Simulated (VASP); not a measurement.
# NdSbTe: structure and properties in VASP, part 3 of 7

Aim: relax NdSbTe, then compute properties on the relaxed cell. The start is a computed cell from the Materials Project.

VASP 6.6.1, plane waves and PAW; the level of theory is named at each step.

So far. Step 2 (Magnetic order: ferromagnetic): At the end rms(c) stands at 1e+00, with no steady fall over the second half of the cycles shown.

### 3. Magnetic order: antiferromagnetic within the cell (continued)

Level of this step: r2SCAN with rVV10, DFT+U (Nd f 7 eV), spin-polarised from an antiferromagnetic start; plane waves and PAW (Nd, Sb, Te) (VASP).

Parts of OUTCAR (step 3):

```text
 Found     12 irreducible k-points:

   k-points           NKPTS =     12   k-points in BZ     NKDIM =     12   number of bands    NBANDS=     34

   NELECT =      50.0000    total number of electrons

atom =   1  type =  1  l = 3

 onsite density matrix

spin component  1

  0.5365 -0.0000 -0.3785 -0.0000  0.0000 -0.0000 -0.0000
 -0.0000  0.0016  0.0000  0.0000 -0.0000  0.0000  0.0000
 -0.3785  0.0000  0.2685  0.0000 -0.0000  0.0000  0.0000
 -0.0000  0.0000  0.0000  0.9795  0.0000 -0.0000 -0.0000
  0.0000 -0.0000 -0.0000  0.0000  0.2685  0.0000  0.3785
 -0.0000  0.0000  0.0000 -0.0000  0.0000  0.9815 -0.0000
 -0.0000  0.0000  0.0000 -0.0000  0.3785 -0.0000  0.5365

spin component  2

  0.0012 -0.0000 -0.0005 -0.0000  0.0000  0.0000 -0.0000
 -0.0000  0.0014  0.0000  0.0000  0.0000  0.0000 -0.0000
 -0.0005  0.0000  0.0013  0.0000 -0.0000  0.0000  0.0000
 -0.0000  0.0000  0.0000  0.0014  0.0000 -0.0000 -0.0000
  0.0000  0.0000 -0.0000  0.0000  0.0013  0.0000  0.0005
  0.0000  0.0000  0.0000 -0.0000  0.0000  0.0010  0.0000
 -0.0000 -0.0000  0.0000 -0.0000  0.0005  0.0000  0.0012

 occupancies and eigenvectors

  o =  0.0008  v =  0.0000  0.0000  0.0000  0.0000  0.0000  0.0000  0.0000  0.0000  0.0000 -0.0000  0.0000 -0.6702 -0.0000  0.7422      0.0000  0.0000  0.0000  0.0000  0.0000  0.0000  0.0000  0.0000  0.0000  0.0000  0.0000  0.0000  0.0000  0.0000
  o =  0.0008  v =  0.0000  0.0000  0.0000  0.0000  0.0000  0.0000  0.0000 -0.7422  0.0000 -0.6702 -0.0000  0.0000  0.0000 -0.0000      0.0000  0.0000  0.0000  0.0000  0.0000  0.0000  0.0000  0.0000  0.0000  0.0000  0.0000  0.0000  0.0000  0.0000
  o =  0.0009  v =  0.0000  0.0000  0.0000  0.0000  0.8166 -0.0000 -0.5772  0.0000  0.0000  0.0000  0.0000  0.0000  0.0000  0.0000      0.0000  0.0000  0.0000  0.0000  0.0000  0.0000  0.0000  0.0000  0.0000  0.0000  0.0000  0.0000  0.0000  0.0000
  o =  0.0009  v =  0.5772  0.0000  0.8166  0.0000 -0.0000  0.0000  0.0000  0.0000  0.0000  0.0000  0.0000  0.0000  0.0000  0.0000      0.0000  0.0000  0.0000  0.0000  0.0000  0.0000  0.0000  0.0000  0.0000  0.0000  0.0000  0.0000  0.0000  0.0000
  o =  0.0010  v =  0.0000  0.0000  0.0000  0.0000  0.0000  0.0000  0.0000  0.0000 -0.0000 -0.0000 -0.0000  0.0000 -1.0000 -0.0000      0.0000  0.0000  0.0000  0.0000  0.0000  0.0000  0.0000  0.0000  0.0000  0.0000  0.0000  0.0000  0.0000  0.0000
  o =  0.0014  v =  0.0000  0.0000  0.0000  0.0000  0.0000  0.0000  0.0000  0.0000 -1.0000 -0.0000  0.0000 -0.0000  0.0000  0.0000      0.0000  0.0000  0.0000  0.0000  0.0000  0.0000  0.0000  0.0000  0.0000  0.0000  0.0000  0.0000  0.0000  0.0000
  o =  0.0014  v =  0.0000  0.0000  0.0000  0.0000  0.0000  0.0000  0.0000  0.0000  0.0000 -0.0000  1.0000 -0.0000 -0.0000 -0.0000      0.0000  0.0000  0.0000  0.0000  0.0000  0.0000  0.0000  0.0000  0.0000  0.0000  0.0000  0.0000  0.0000  0.0000
  o =  0.0016  v =  0.0000  1.0000 -0.0000  0.0000 -0.0000 -0.0000  0.0000  0.0000  0.0000  0.0000  0.0000  0.0000  0.0000  0.0000      0.0000  0.0000  0.0000  0.0000  0.0000  0.0000  0.0000  0.0000  0.0000  0.0000  0.0000  0.0000  0.0000  0.0000
  o =  0.0018  v =  0.0000  0.0000  0.0000  0.0000  0.0000  0.0000  0.0000  0.0000 -0.0000 -0.0000 -0.0000 -0.7422  0.0000 -0.6702      0.0000  0.0000  0.0000  0.0000  0.0000  0.0000  0.0000  0.0000  0.0000  0.0000  0.0000  0.0000  0.0000  0.0000
  o =  0.0018  v =  0.0000  0.0000  0.0000  0.0000  0.0000  0.0000  0.0000  0.6702  0.0000 -0.7422 -0.0000  0.0000  0.0000 -0.0000      0.0000  0.0000  0.0000  0.0000  0.0000  0.0000  0.0000  0.0000  0.0000  0.0000  0.0000  0.0000  0.0000  0.0000
  o =  0.8040  v = -0.8166  0.0000  0.5772  0.0000 -0.0000  0.0000  0.0000  0.0000  0.0000  0.0000  0.0000  0.0000  0.0000  0.0000      0.0000  0.0000  0.0000  0.0000  0.0000  0.0000  0.0000  0.0000  0.0000  0.0000  0.0000  0.0000  0.0000  0.0000
  o =  0.8040  v =  0.0000  0.0000 -0.0000  0.0000 -0.5772 -0.0000 -0.8166  0.0000  0.0000  0.0000  0.0000  0.0000  0.0000  0.0000      0.0000  0.0000  0.0000  0.0000  0.0000  0.0000  0.0000  0.0000  0.0000  0.0000  0.0000  0.0000  0.0000  0.0000
  o =  0.9795  v =  0.0000 -0.0000  0.0000 -1.0000 -0.0000 -0.0000 -0.0000  0.0000  0.0000  0.0000  0.0000  0.0000  0.0000  0.0000      0.0000  0.0000  0.0000  0.0000  0.0000  0.0000  0.0000  0.0000  0.0000  0.0000  0.0000  0.0000  0.0000  0.0000
  o =  0.9815  v =  0.0000 -0.0000  0.0000  0.0000  0.0000 -1.0000  0.0000  0.0000  0.0000  0.0000  0.0000  0.0000  0.0000  0.0000      0.0000  0.0000  0.0000  0.0000  0.0000  0.0000  0.0000  0.0000  0.0000  0.0000  0.0000  0.0000  0.0000  0.0000

atom =   2  type =  1  l = 3

 onsite density matrix

spin component  1

  0.0012 -0.0000 -0.0005 -0.0000  0.0000  0.0000  0.0000
 -0.0000  0.0014  0.0000  0.0000 -0.0000  0.0000 -0.0000
 -0.0005  0.0000  0.0013  0.0000 -0.0000  0.0000  0.0000
 -0.0000  0.0000  0.0000  0.0014  0.0000 -0.0000 -0.0000
  0.0000 -0.0000 -0.0000  0.0000  0.0013 -0.0000  0.0005
  0.0000  0.0000  0.0000 -0.0000 -0.0000  0.0010 -0.0000
  0.0000 -0.0000  0.0000 -0.0000  0.0005 -0.0000  0.0012

spin component  2

  0.5365 -0.0000 -0.3785 -0.0000  0.0000 -0.0000 -0.0000
 -0.0000  0.0016  0.0000 -0.0000 -0.0000  0.0000  0.0000
 -0.3785  0.0000  0.2685 -0.0000 -0.0000  0.0000  0.0000
 -0.0000 -0.0000 -0.0000  0.9795  0.0000 -0.0000 -0.0000
[...]
o =  0.0014  v =  0.0000  1.0000  0.0000 -0.0000  0.0000 -0.0000  0.0000  0.0000  0.0000  0.0000  0.0000  0.0000  0.0000  0.0000      0.0000  0.0000  0.0000  0.0000  0.0000  0.0000  0.0000  0.0000  0.0000  0.0000  0.0000  0.0000  0.0000  0.0000
  o =  0.0014  v =  0.0000  0.0000 -0.0000  1.0000 -0.0000 -0.0000 -0.0000  0.0000  0.0000  0.0000  0.0000  0.0000  0.0000  0.0000      0.0000  0.0000  0.0000  0.0000  0.0000  0.0000  0.0000  0.0000  0.0000  0.0000  0.0000  0.0000  0.0000  0.0000
  o =  0.0016  v =  0.0000  0.0000  0.0000  0.0000  0.0000  0.0000  0.0000  0.0000  1.0000  0.0000  0.0000  0.0000  0.0000 -0.0000      0.0000  0.0000  0.0000  0.0000  0.0000  0.0000  0.0000  0.0000  0.0000  0.0000  0.0000  0.0000  0.0000  0.0000
  o =  0.0018  v =  0.0000 -0.0000  0.0000  0.0000  0.7422 -0.0000  0.6702  0.0000  0.0000  0.0000  0.0000  0.0000  0.0000  0.0000      0.0000  0.0000  0.0000  0.0000  0.0000  0.0000  0.0000  0.0000  0.0000  0.0000  0.0000  0.0000  0.0000  0.0000
  o =  0.0018  v =  0.6702  0.0000 -0.7422 -0.0000  0.0000  0.0000  0.0000  0.0000  0.0000  0.0000  0.0000  0.0000  0.0000  0.0000      0.0000  0.0000  0.0000  0.0000  0.0000  0.0000  0.0000  0.0000  0.0000  0.0000  0.0000  0.0000  0.0000  0.0000
  o =  0.8040  v =  0.0000  0.0000  0.0000  0.0000  0.0000  0.0000  0.0000  0.8166 -0.0000 -0.5772 -0.0000  0.0000  0.0000  0.0000      0.0000  0.0000  0.0000  0.0000  0.0000  0.0000  0.0000  0.0000  0.0000  0.0000  0.0000  0.0000  0.0000  0.0000
  o =  0.8040  v =  0.0000  0.0000  0.0000  0.0000  0.0000  0.0000  0.0000 -0.0000  0.0000  0.0000 -0.0000  0.5772  0.0000  0.8166      0.0000  0.0000  0.0000  0.0000  0.0000  0.0000  0.0000  0.0000  0.0000  0.0000  0.0000  0.0000  0.0000  0.0000
  o =  0.9795  v =  0.0000  0.0000  0.0000  0.0000  0.0000  0.0000  0.0000 -0.0000 -0.0000 -0.0000  1.0000  0.0000 -0.0000  0.0000      0.0000  0.0000  0.0000  0.0000  0.0000  0.0000  0.0000  0.0000  0.0000  0.0000  0.0000  0.0000  0.0000  0.0000
  o =  0.9815  v =  0.0000  0.0000  0.0000  0.0000  0.0000  0.0000  0.0000  0.0000  0.0000 -0.0000 -0.0000  0.0000 -1.0000  0.0000      0.0000  0.0000  0.0000  0.0000  0.0000  0.0000  0.0000  0.0000  0.0000  0.0000  0.0000  0.0000  0.0000  0.0000

 E-fermi :   5.7754

 spin component 1
 k-point     1 :       0.0000    0.0000    0.0000
  band No.  band energies     occupation
    ...
     19       4.3396      1.00000
     20       4.3396      1.00000
     21       5.2281      1.00000
     22       5.2281      1.00000
     23       5.7423      0.82509
     24       6.0630      0.00000
     25       6.2106      0.00000
     26       6.2106      0.00000
     27       7.3666      0.00000
     28       8.2956      0.00000
    ...

 k-point     2 :       0.2000    0.0000    0.0000
  band No.  band energies     occupation
    ...
     19       4.2322      1.00000
     20       4.2598      1.00000
     21       4.4763      1.00000
     22       5.0327      1.00000
     23       5.3491      1.00000
     24       5.7898      0.34196
     25       5.9534      0.00000
     26       6.2881      0.00000
     27       8.2600      0.00000
     28       8.3242      0.00000
    ...

 k-point     3 :       0.4000    0.0000    0.0000
  band No.  band energies     occupation
    ...
     21       4.4664      1.00000
     22       4.9939      1.00000
     23       5.2344      1.00000
     24       5.3429      1.00000
     25       5.5311      1.00000
     26       5.9575      0.00000
     27       6.1349      0.00000
     28       6.9737      0.00000
     29       9.4372      0.00000
     30       9.6874      0.00000
    ...

 k-point     4 :       0.2000    0.2000    0.0000
  band No.  band energies     occupation
    ...
     19       4.2311      1.00000
     20       4.4180      1.00000
     21       4.8070      1.00000
     22       5.3108      1.00000
     23       5.3777      1.00000
     24       5.8857      0.00090
     25       5.9229      0.00002
     26       6.0296      0.00000
     27       6.0629      0.00000
     28       8.8358      0.00000
    ...

  Total        1.6539550      1.6539550      2.8049044      0.0000000      0.0000000      0.0000000
  in kB       14.6395272     14.6395272     24.8268385      0.0000000      0.0000000      0.0000000
  external PRESSURE =      18.0352976 kB  Pullay stress =       0.0000000 kB

 POSITION                                       TOTAL-FORCE (eV/Angst)
 -----------------------------------------------------------------------------------
      0.00000      2.17128      6.96178         0.000000     -0.000000     -0.575583
      2.17128      0.00000      2.63699         0.000000      0.000000      0.575583
      0.00000      0.00000      0.00000         0.000000     -0.000000     -0.000000
      2.17128      2.17128      0.00000        -0.000000     -0.000000     -0.000000
      0.00000      2.17128      3.60252         0.000000     -0.000000     -0.221229
      2.17128      0.00000      5.99625        -0.000000      0.000000      0.221229
 -----------------------------------------------------------------------------------
    total drift:                                0.000000      0.000000      0.000000

  FREE ENERGIE OF THE ION-ELECTRON SYSTEM (eV)
  ---------------------------------------------------
  free  energy   TOTEN  =      -171.1641743939 eV

  energy  without entropy=     -171.1498492645  energy(sigma->0) =     -171.15701183

 total charge
# of ion       s       p       d       f       tot
--------------------------------------------------
    1        1.999   5.461   0.354   3.573  11.388
    2        1.999   5.461   0.354   3.573  11.388
    3        1.163   1.222   0.031   0.000   2.416
    4        1.163   1.222   0.031   0.000   2.416
    5        1.365   2.115   0.017   0.000   3.496
    6        1.365   2.115   0.017   0.000   3.496
--------------------------------------------------
tot          9.053  17.598   0.803   7.146  34.599

 magnetization (x)
# of ion       s       p       d       f       tot
--------------------------------------------------
    1       -0.023  -0.258   0.048   3.556   3.322
    2        0.023   0.258  -0.048  -3.556  -3.322
    3        0.000   0.000   0.000   0.000   0.000
    4        0.000   0.000   0.000   0.000   0.000
    5        0.004   0.077  -0.002   0.000   0.079
    6       -0.004  -0.077   0.002   0.000  -0.079
--------------------------------------------------
tot          0.000   0.000   0.000   0.000   0.000

[... 8 parts as in an earlier step ...]

[... 4 further parts left out ...]
```

The k-mesh is coarse for a metal. DFT+U on an f shell has many metastable occupations, and no search among them was made. The PAW data sets were made with PBE, which is usual practice but a small mismatch for other functionals.

Numbers from this step:

```
SCF cycles              : 131
electrons               : 50
bands                   : 34
irreducible k-points    : 12
symmetry operations     : 16
free energy (TOTEN)     : -171.1642 eV
energy at zero smearing : -171.1570 eV
Fermi energy            : 5.775 eV
pressure                : 1.804 GPa
metallic                : yes
```

Spin moment in the PAW sphere by atom:

| atom | spin moment in the PAW sphere (μB) |
| --- | --- |
| Nd1 | 3.32 |
| Nd2 | -3.32 |
| Sb3 | 0.00 |
| Sb4 | 0.00 |
| Te5 | 0.08 |
| Te6 | -0.08 |

Force by atom:

| atom | x (eV/Å) | y (eV/Å) | z (eV/Å) | size |
| --- | --- | --- | --- | --- |
| Nd1 | 0.000 | 0.000 | -0.576 | 0.576 |
| Nd2 | 0.000 | 0.000 | 0.576 | 0.576 |
| Sb3 | 0.000 | 0.000 | 0.000 | 0.000 |
| Sb4 | 0.000 | 0.000 | 0.000 | 0.000 |
| Te5 | 0.000 | 0.000 | -0.221 | 0.221 |
| Te6 | 0.000 | 0.000 | 0.221 | 0.221 |

The run ends antiferromagnetic with a largest moment of 3.32 μB, and the mesh shows no gap.

What the underlying runs cost (VASP, r2SCAN+U+rVV10, spin-polarised, NdSbTe, 6 atoms, k-mesh 5×5×3, cutoff 440 eV), all on 8 MPI ranks of Intel Xeon 6975P-C (Granite Rapids), shared host:

| run | wall time |
| --- | --- |
| SCF | 15 min |
| cell relaxation | 60 min |

(Continued in part 4 of 7.)

[Lines on the potential files, build, host, timing and source positions are cut from VASP's logs without a mark.]

[Logs are printed without paths, hosts, clocks, repeated set-up lines and the standing remarks that a program may print on its own settings, such as how far it seeks lower states.]

[Hosts, paths, dates, database ids (printed as entryN), source tags and the programs' standing remarks are cut or masked in the printed files.]

[A measured line is paired with the nearest computed mode of its activity, which favours agreement.]

[In band tables of VASP the shares of atoms and orbitals are scaled to a sum of 1 inside the atoms' spheres.]
